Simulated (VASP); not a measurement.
# Hf7MgO16 (a cell with a defect) in VASP: settings compared

The runs below take Hf7MgO16 (a cell with a defect) through single point, with PBE, LDA, r2SCAN.

Program: VASP 6.6.1. These are calculated values, not measurements. Logs are shortened: lines on timing, memory, paths and dates and some standing lists are left out, and cuts for length are marked.

## 1. The cell of the first run

The cell holds a defect, 24 atoms: a = 7.192 Å, b = 7.352 Å, c = 7.330 Å, α = 58.66°, β = 60.82°, γ = 60.52°.

## 2. Single point, PBE

Contents of INCAR:

```
PREC = Accurate ; ENCUT = 520
EDIFF = 1E-6 ; ISMEAR = -1
SIGMA = 0.01 ; LREAL = F
LASPH = T ; NELM = 120
ALGO = Normal ; ISIF = 2
LWAVE = F ; LCHARG = F
GGA = PE ; NBANDS = 102
GGA_COMPAT = F
```

Contents of KPOINTS:

```
regular mesh
0
Gamma
  1 1 1
```

Contents of POSCAR:

```
Hf7MgO16
1.0
    0.0000000000      5.0697034780      5.1017273329
    5.2943205230      0.0000000000      5.1017273329
    5.2943205230      5.0697034780      0.0000000000
Hf Mg O
7 1 16
Direct
    0.2434246399      0.0027864417      0.0259940024
    0.2747319893      0.4695044675      0.9958158226
    0.7749670033      0.9707436197      0.4953664835
    0.2193960665      0.0227886100      0.5080826877
    0.7204563546      0.5269576908      0.0051975385
    0.2447041385      0.4930878489      0.4757359980
    0.7579124519      0.9953637676      0.9703332181
    0.7210278677      0.4999120138      0.5344298601
    0.0340453806      0.3323610662      0.0454995735
    0.5387629036      0.8484910576      0.5242460874
    0.3954899322      0.4585192852      0.6694923228
    0.9129659177      0.9709102384      0.1577185743
    0.1360449311      0.3693366782      0.3418243946
    0.6042271819      0.8874175732      0.8448646458
    0.3443936215      0.6529229738      0.1158659007
    0.8451228018      0.1464607481      0.6167563758
    0.1331471268      0.8585017923      0.4055020338
    0.6274294382      0.3574780456      0.9156976441
    0.4076162134      0.0796141306      0.1384347036
    0.9006869133      0.5894725247      0.6515041270
    0.2116857075      0.1616962294      0.7140280847
    0.7307707443      0.6603093807      0.2011538991
    0.0932574915      0.7874421113      0.8393012237
    0.5853524066      0.2882626046      0.3385324547
```

Potentials or basis: VASP PAW PBE potentials, release 64 (Hf_pv, Mg, O).

On the command line:

```console
cat potpaw_PBE.64/Hf_pv/POTCAR potpaw_PBE.64/Mg/POTCAR potpaw_PBE.64/O/POTCAR > POTCAR
mpirun -np 1 vasp_gam > vasp.out
```

OUTCAR:

```text
PREC = Accurate
   ENCUT = 520
   EDIFF = 1E-6
   ISMEAR = -1
   LREAL = F
   LASPH = T
   NELM = 120
   ISIF = 2
   GGA = PE

 ion  position               nearest neighbor table
   1  0.243  0.003  0.026-  21 2.03  15 2.11  19 2.12  12 2.17   9 2.17  14 2.20  17 2.26   2 3.43
                             3 3.45   6 3.47   7 3.49   5 3.50   4 3.53   7 3.74   6 3.76   4 3.81
   2  0.275  0.470  0.996-  23 2.04  13 2.07  18 2.11  11 2.14   9 2.21  15 2.27  19 2.32   8 3.34
                             1 3.43   5 3.47   4 3.47   6 3.51   7 3.52   4 3.76   5 3.77   7 3.82
   3  0.775  0.971  0.495-  24 2.06  14 2.12  17 2.14  10 2.17  12 2.17  16 2.23  20 2.27   1 3.45
                             4 3.45   5 3.45   6 3.48   7 3.52   8 3.52   4 3.78   5 3.78   7 3.82
   4  0.219  0.023  0.508-  10 2.04  13 2.08  17 2.13  23 2.18  21 2.19  16 2.23  19 2.27   7 3.39
                             6 3.43   3 3.45   2 3.47   1 3.53   8 3.58   8 3.75   2 3.76   3 3.78
   5  0.720  0.527  0.005-   9 2.06  18 2.13  14 2.15  22 2.16  20 2.16  24 2.21  15 2.24   3 3.45
                             7 3.45   2 3.47   6 3.48   1 3.50   8 3.56   2 3.77   3 3.78   1 3.83
   6  0.245  0.493  0.476-  11 2.03  20 2.10  15 2.15  13 2.19  21 2.19  24 2.20  17 2.23   4 3.43
                             1 3.47   5 3.48   3 3.48   2 3.51   8 3.55   8 3.68   1 3.76   2 3.83
   7  0.758  0.995  0.970-  12 2.05  16 2.11  19 2.12  23 2.17  22 2.19  18 2.22  14 2.30   4 3.39
                             8 3.40   5 3.45   1 3.49   2 3.52   3 3.52   1 3.74   3 3.82   2 3.82
   8  0.721  0.500  0.534-  22 2.07  16 2.13  11 2.16  10 2.21  18 2.28  20 2.31  13 2.51   2 3.34
                             7 3.40   3 3.52   6 3.55   5 3.56   4 3.58   6 3.68   4 3.75
   9  0.034  0.332  0.045-   5 2.06   1 2.17   2 2.21
  10  0.539  0.848  0.524-   4 2.04   3 2.17   8 2.21
  11  0.395  0.459  0.669-   6 2.03   2 2.14   8 2.16
  12  0.913  0.971  0.158-   7 2.05   1 2.17   3 2.17
  13  0.136  0.369  0.342-   2 2.07   4 2.08   6 2.19   8 2.51
  14  0.604  0.887  0.845-   3 2.12   5 2.15   1 2.20   7 2.30
  15  0.344  0.653  0.116-   1 2.11   6 2.15   5 2.24   2 2.27
  16  0.845  0.146  0.617-   7 2.11   8 2.13   4 2.23   3 2.23
  17  0.133  0.859  0.406-   4 2.13   3 2.14   6 2.23   1 2.26
  18  0.627  0.357  0.916-   2 2.11   5 2.13   7 2.22   8 2.28
  19  0.408  0.080  0.138-   7 2.12   1 2.12   4 2.27   2 2.32
  20  0.901  0.589  0.652-   6 2.10   5 2.16   3 2.27   8 2.31
  21  0.212  0.162  0.714-   1 2.03   6 2.19   4 2.19
  22  0.731  0.660  0.201-   8 2.07   5 2.16   7 2.19
  23  0.093  0.787  0.839-   2 2.04   7 2.17   4 2.18
  24  0.585  0.288  0.339-   3 2.06   6 2.20   5 2.21

  LATTYP: Found a face centered orthorhombic cell.
 ALAT       =    10.1394069560
 B/A-ratio  =     1.0063167116
 C/A-ratio  =     1.0443057559

  Lattice vectors:

 A1 = (  -5.2943205230,   0.0000000000,  -5.1017273329)
 A2 = (  -5.2943205230,   5.0697034780,   0.0000000000)
 A3 = (   0.0000000000,   5.0697034780,  -5.1017273329)

Analysis of symmetry for initial positions (statically):
=====================================================================
 Subroutine PRICEL returns:
 Original cell was already a primitive cell.

 Routine SETGRP: Setting up the symmetry group for a
 face centered orthorhombic supercell.

 Subroutine GETGRP returns: Found  1 space group operations
 (whereof  1 operations were pure point group operations)
 out of a pool of  8 trial point group operations.

The static configuration has the point symmetry C_1 .

Analysis of symmetry for dynamics (positions and initial velocities):
=====================================================================
 Subroutine PRICEL returns:
 Original cell was already a primitive cell.

 Routine SETGRP: Setting up the symmetry group for a
 face centered orthorhombic supercell.

 Subroutine GETGRP returns: Found  1 space group operations
 (whereof  1 operations were pure point group operations)
 out of a pool of  8 trial point group operations.

The dynamic configuration has the point symmetry C_1 .

 Subroutine INISYM returns: Found  1 space group operations
 (whereof  1 operations are pure point group operations),
 and found     1 'primitive' translations

----------------------------------------------------------------------------------------

                                     Primitive cell

  volume of cell :     273.8672

  direct lattice vectors                    reciprocal lattice vectors
     0.000000000  5.069703478  5.101727333    -0.094440825  0.098625098  0.098006022
     5.294320523  0.000000000  5.101727333     0.094440825 -0.098625098  0.098006022
     5.294320523  5.069703478  0.000000000     0.094440825  0.098625098 -0.098006022

  length of vectors
     7.192323347  7.352377274  7.330192573     0.168080813  0.168080813  0.168080813

  position of ions in fractional coordinates (direct lattice)
     0.243424640  0.002786442  0.025994002
     0.274731989  0.469504468  0.995815823
     0.774967003  0.970743620  0.495366483
     0.219396067  0.022788610  0.508082688
     0.720456355  0.526957691  0.005197538
     0.244704138  0.493087849  0.475735998
[... 16 lines left out ...]
     0.093257491  0.787442111  0.839301224
     0.585352407  0.288262605  0.338532455

  ion indices of the primitive-cell ions
   primitive index   ion index
                 1           1
                 2           2
                 3           3
                 4           4
                 5           5
                 6           6
[... 16 lines left out ...]
                23          23
                24          24

----------------------------------------------------------------------------------------

 KPOINTS: regular mesh

Automatic generation of k-mesh.
 Grid dimensions read from file:
 generate k-points for:    1    1    1

 Generating k-lattice:

  Cartesian coordinates                     Fractional coordinates (reciprocal lattice)
    -0.094440825  0.098625098  0.098006022     1.000000000  0.000000000  0.000000000
     0.094440825 -0.098625098  0.098006022     0.000000000  1.000000000  0.000000000
     0.094440825  0.098625098 -0.098006022     0.000000000  0.000000000  1.000000000

  Length of vectors
     0.168080813  0.168080813  0.168080813

  Shift w.r.t. Gamma in fractional coordinates (k-lattice)
     0.000000000  0.000000000  0.000000000

 Subroutine IBZKPT returns following result:
 ===========================================

 Found      1 irreducible k-points:

 Following reciprocal coordinates:
            Coordinates               Weight
  0.000000  0.000000  0.000000      1.000000
   k-points           NKPTS =      1   k-points in BZ     NKDIM =      1   number of bands    NBANDS=    102
   number of dos      NEDOS =    301   number of ions     NIONS =     24
   total plane-waves  NPLWV = 169344
   dimension x,y,z NGX =    54 NGY =   56 NGZ =   56
   dimension x,y,z NGXF=   108 NGYF=  112 NGZF=  112
   ions per type =               7   1  16
   NGX,Y,Z   is equivalent  to a cutoff of  12.48, 12.66, 12.70 a.u.
   NGXF,Y,Z  is equivalent  to a cutoff of  24.96, 25.32, 25.40 a.u.
 SYSTEM =  unknown system
   PREC   = accura    normal or accurate (medium, high low for compatibility)
   ISTART =      0    job   : 0-new  1-cont  2-samecut
   ICHARG =      2    charge: 1-file 2-atom 10-const
   ISPIN  =      1    spin polarized calculation?
   LNONCOLLINEAR =      F non collinear calculations
   LSORBIT =      F    spin-orbit coupling
   LASPH  =      T    aspherical Exc in radial PAW
   ENCUT  =  520.0 eV  38.22 Ry    6.18 a.u.  13.37 13.67 13.63*2*pi/ulx,y,z
   NELM   =    120;   NELMIN=  2; NELMDL= -5     # of ELM steps
   EDIFF  = 0.1E-05   stopping-criterion for ELM
   LREAL  =      F    real-space projection
   EDIFFG = 0.1E-04   stopping-criterion for IOM
   NSW    =      0    number of steps for IOM
   IBRION =     -1    ionic relax: 0-MD 1-quasi-New 2-CG
   NFREE  =      0    steps in history (QN), initial steepest desc. (CG)
   ISIF   =      2    stress and relaxation
   ISYM   =      2    0-nonsym 1-usesym 2-fastsym
   POTIM  = 0.5000    time-step for ionic-motion
   TEBEG  =    0.0;   TEEND  =   0.0 temperature during run
   PSTRESS=    0.0 pullay stress
   NELECT =     168.0000    total number of electrons
   NUPDOWN=      -1.0000    fix difference up-down
   EMIN   =  10.00;   EMAX   =-10.00  energy-range for DOS
   EFERMI =   0.00;   METHOD = LEGACY
   ISMEAR =    -1;   SIGMA  =   0.01  broadening in eV -4-tet -1-fermi 0-gaus
   EFERMI_NEDOS =   21; number of points for ismear=-14 and -15
   IALGO  =     38    algorithm
   IMIX   =      4    mixing-type and parameters
     AMIX     =   0.40;   BMIX     =  1.00
     AMIX_MAG =   1.60;   BMIX_MAG =  1.00
  volume/ion in A,a.u.               =      11.41        77.01
  Fermi-wavevector in a.u.,A,eV,Ry     =   1.391013  2.628634 26.326154  1.934918
  Thomas-Fermi vector in A             =   2.514893
   LORBIT       =      0    0 simple, 1 ext, 2 COOP (PROOUT), +10 PAW based schemes
   GGA     = PE    functional components
   LHFCALC =     F    Hartree Fock is set to
   AEXX    =    0.0000 exact exchange contribution
   IVDW    =     0    specifies the selected vdW correction
   LEPSILON=     F    determine dielectric tensor
   LRPA    =     F    only Hartree local field effects (RPA)
 non-spin polarized calculation
  energy-cutoff  :      520.00
  volume of cell :      273.87
 maximum number of plane-waves:      3694
 NGX is ok and might be reduce to    54
   NGX = 27   NGY = 27   NGZ = 27

 number of electron     167.9999995 magnetization

 Free energy of the ion-electron system (eV)
  ---------------------------------------------------
  ext. energy  EPLUGINS =         0.00000000
  ---------------------------------------------------
  free energy    TOTEN  =      -226.90960129 eV

  energy without entropy =     -226.88385614  energy(sigma->0) =     -226.89672871

 E-fermi :   2.8932     XC(G=0): -11.3560

 val. band max:        2.8866621437   @ k =   0.0000   0.0000   0.0000
 cond. band min:       2.8997439315   @ k =   0.0000   0.0000   0.0000
 fundamental gap:      0.0130817879
 Fermi energy:         2.8932089627

 k-point     1 :       0.0000    0.0000    0.0000
  band No.  band energies     occupation
      1     -26.6939      2.00000
      2     -26.6794      2.00000
      3     -26.6715      2.00000
      4     -26.6302      2.00000
      5     -26.5282      2.00000
      6     -26.5242      2.00000
[... 88 lines left out ...]
     95       8.7095      0.00000
     96       8.7758      0.00000
 [bands above 96 left out]

------------------------ aborting loop because EDIFF is reached ----------------------------------------

  FORCE on cell =-STRESS in cart. coord.  units (eV):
  Direction    XX          YY          ZZ          XY          YZ          ZX
  --------------------------------------------------------------------------------------
  -------------------------------------------------------------------------------------
  Total       -8.9166570     -1.4656468     -1.5318574     -0.5650557      0.2543896     -0.9430057
  in kB      -52.1642078     -8.5743237     -8.9616687     -3.3056874      1.4882292     -5.5167702
  external PRESSURE =     -23.2334001 kB  Pullay stress =       0.0000000 kB

 VOLUME and BASIS-vectors are now :
 -----------------------------------------------------------------------------
  energy-cutoff  :      520.00
  volume of cell :      273.87
      direct lattice vectors                 reciprocal lattice vectors
     0.000000000  5.069703478  5.101727333    -0.094440825  0.098625098  0.098006022
     5.294320523  0.000000000  5.101727333     0.094440825 -0.098625098  0.098006022
     5.294320523  5.069703478  0.000000000     0.094440825  0.098625098 -0.098006022

 POSITION                                       TOTAL-FORCE (eV/Angst)
 -----------------------------------------------------------------------------------
      0.15237      1.36587      1.25610         0.083356      0.182532      0.368090
      7.75788      6.44130      3.79689         0.088733      0.130270      0.296369
      7.76206      6.44021      8.90614         0.055668      0.123149      0.298296
      2.81060      3.68810      1.23556        -0.098313     -0.373146      0.455418
      2.81740      3.67885      6.36397         0.056729     -0.206617      0.201472
      5.12926      3.65242      3.76401        -0.006654     -0.247587      0.306107
[... 16 lines left out ...]
      8.61250      4.72780      4.49309         0.033001      0.152834      0.029267
      3.31845      4.68382      4.45695         0.027109      0.262706     -0.035011
 -----------------------------------------------------------------------------------
    total drift:                               -0.000343     -0.000805      0.000098

  FREE ENERGIE OF THE ION-ELECTRON SYSTEM (eV)
  ---------------------------------------------------
  free  energy   TOTEN  =      -226.9096012892 eV

  energy  without entropy=     -226.8838561404  energy(sigma->0) =     -226.89672871
```

It took 1.8 min on 1 thread of Intel Xeon 8481C, shared host; peak memory 0.4 GiB.

What came out:

| Item | Value |
| --- | --- |
| Free energy | -226.9096 eV |
| Pressure | -2.3 GPa |
| Largest force | 0.597 eV/Å |

Forces in eV/Å, atoms in the order of the input:
```
Hf   0.083  0.183  0.368
Hf   0.089  0.130  0.296
Hf   0.056  0.123  0.298
Hf  -0.098 -0.373  0.455
Hf   0.057 -0.207  0.201
Hf  -0.007 -0.248  0.306
Hf   0.053 -0.192  0.244
Mg   0.009  0.048  0.009
O   -0.047  0.013  0.024
O    0.154 -0.167  0.028
O    0.089 -0.109 -0.322
O   -0.095 -0.093 -0.196
O   -0.217  0.361 -0.107
O   -0.055  0.077 -0.260
O    0.061 -0.103 -0.120
O   -0.145  0.139 -0.253
O   -0.042 -0.013 -0.161
O    0.030  0.061 -0.297
O    0.030 -0.224 -0.150
O    0.120  0.068  0.074
O   -0.046  0.169 -0.346
O   -0.139 -0.058 -0.088
O    0.033  0.153  0.029
O    0.027  0.263 -0.035
```

Caveat: the k points lie up to 1.06 Å⁻¹ apart, too coarse for converged energies, forces and pressures; spin-orbit coupling is left out, which moves the levels of the heavy elements.

## 3. Single point, PBE

Contents of INCAR:

```
ALGO     = Normal         # electronic algorithm
EDIFF    = 1E-6           # SCF threshold, eV
ENCUT    = 520            # plane-wave cutoff, eV
GGA      = PE             # functional
GGA_COMPAT= False        
ISIF     = 2              # what is computed and relaxed
ISMEAR   = 0              # smearing method
LASPH    = True           # aspherical terms in the spheres
LCHARG   = True           # write CHGCAR
LELF     = True           # ELF
LREAL    = False          # projectors in reciprocal space
LVHAR    = True         
LWAVE    = False          # write WAVECAR
NBANDS   = 102            # bands
NELECT   = 170.0        
NELM     = 120            # most SCF steps
PREC     = Accurate       # precision mode
SIGMA    = 0.01           # smearing width, eV
```

Contents of KPOINTS:

```
Automatic mesh
0
Gamma
  1 1 1
  0.25 0.25 0.25
```

Contents of POSCAR:

```
Hf7MgO16
1.0
    0.0000000000      5.0697034800      5.1017273300
    5.2943205200      0.0000000000      5.1017273300
    5.2943205200      5.0697034800      0.0000000000
Hf Mg O
7 1 16
Direct
    0.2419266292      0.0075873347      0.0242886533
    0.2767290681      0.4703886224      0.9963996191
    0.7753294659      0.9728828572      0.4934489066
    0.2247331686      0.0239202874      0.5103348555
    0.7231265541      0.5294452972      0.0113659905
    0.2455833240      0.4946526430      0.4791678003
    0.7565311712      0.9941804179      0.9726968855
    0.7119848055      0.5069220475      0.5352141290
    0.0337066398      0.3241465856      0.0509564183
    0.5389291978      0.8464782228      0.5275654735
    0.3906081681      0.4583615663      0.6762453953
    0.9122566124      0.9667623551      0.1607715677
    0.1368815739      0.3716707649      0.3448169908
    0.6004328648      0.8931228437      0.8450277470
    0.3450353648      0.6530426230      0.1168264770
    0.8469928209      0.1454830230      0.6161093312
    0.1363942001      0.8609959518      0.4027388857
    0.6273776270      0.3596094181      0.9140644612
    0.4031527007      0.0880746833      0.1364604642
    0.9028885096      0.5942343203      0.6564700203
    0.2070077838      0.1622368829      0.7156955163
    0.7257495186      0.6649029592      0.1966140428
    0.0918121871      0.7889213406      0.8401797595
    0.5839985701      0.2881034125      0.3447076747
```

Potentials or basis: VASP PAW PBE potentials, release 64 (Hf_pv, Mg, O).

On the command line:

```console
cat potpaw_PBE.64/Hf_pv/POTCAR potpaw_PBE.64/Mg/POTCAR potpaw_PBE.64/O/POTCAR > POTCAR
mpirun -np 1 vasp_std > vasp.out
```

It took 4.7 min on 1 thread of Intel Xeon 8481C, shared host; peak memory 0.47 GiB.

Results (log left out):

- Free energy: -221.3561 eV
- Largest force: 0.236 eV/Å

Forces in eV/Å, atoms in the order of the input:
```
Hf   0.167  0.042  0.097
Hf  -0.089  0.020 -0.008
Hf  -0.036 -0.049 -0.048
Hf  -0.150 -0.128  0.093
Hf  -0.050  0.014 -0.126
Hf  -0.141  0.033 -0.048
Hf  -0.116  0.037  0.006
Mg  -0.020  0.010 -0.004
O    0.035  0.003  0.126
O    0.160 -0.060  0.069
O    0.058 -0.074 -0.203
O    0.012  0.010 -0.021
O   -0.106  0.119 -0.023
O   -0.047  0.093  0.010
O    0.067 -0.089  0.061
O    0.033  0.075 -0.074
O   -0.011  0.000 -0.062
O    0.065  0.055 -0.096
O    0.042 -0.136  0.036
O    0.109 -0.048  0.203
O   -0.059  0.086 -0.162
O   -0.025 -0.100 -0.046
O    0.054  0.055  0.074
O    0.045  0.035  0.146
```

Levels at points of the mesh, in eV from the Fermi level:
```tsv
k point	band 83	band 84	band 85	band 86	band 87	band 88
(0.25, 0.25, 0.25)	-0.36	-0.24	-0.08	4.37	4.61	4.71
```

Caveat: the cell carries a net charge on a neutralising background, which shifts energy and pressure; the cell is charged against a uniform background, so pressure and absolute levels hang on convention; spin-orbit coupling is left out, which moves the levels of the heavy elements.

(Continued in part 2 of 2.)
